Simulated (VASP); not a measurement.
A run of VASP 6.6.1:

File INCAR:

```
SYSTEM = LiCd
PREC = Accurate
ENCUT = 520
EDIFF = 1E-7
ISMEAR = 0
SIGMA = 0.1
LREAL = .FALSE.
LASPH = .TRUE.
NELM = 80
ALGO = Normal
ISIF = 2
LWAVE = .FALSE.
LCHARG = .TRUE.
GGA = PE
IVDW = 12
LELF = .TRUE.
LVHAR = .TRUE.
NBANDS = 23
```

File KPOINTS:

```
Automatic mesh
0
G
  4 4 4
  0 0 0
```

File POSCAR:

```
LiCd
1.0
    0.0000000000      3.3324203500      3.3324203500
    3.3324203500      0.0000000000      3.3324203500
    3.3324203500      3.3324203500      0.0000000000
Li Cd
2 2
Direct
    0.2500000000      0.2500000000      0.2500000000
    0.0000000000      0.0000000000      0.0000000000
    0.7500000000      0.7500000000      0.7500000000
    0.5000000000      0.5000000000      0.5000000000
```

Potentials or basis: VASP PAW PBE potentials, release 64 (Li_sv, Cd).

Launch:

```bash
$ cat potpaw_PBE.64/Li_sv/POTCAR potpaw_PBE.64/Cd/POTCAR > POTCAR
$ mpirun -np 1 vasp_std > vasp.out
```

Hardware: 1 thread of Intel(R) Xeon(R) Platinum 8488C (Sapphire Rapids), on a shared host.

**Question.** Estimate the wall time of this run.

**Answer.** Wall time 12 s on 1 thread of Intel(R) Xeon(R) Platinum 8488C (Sapphire Rapids), on a shared host, peak memory 0.2 GiB. Counts: scf iterations 13, k points 8.
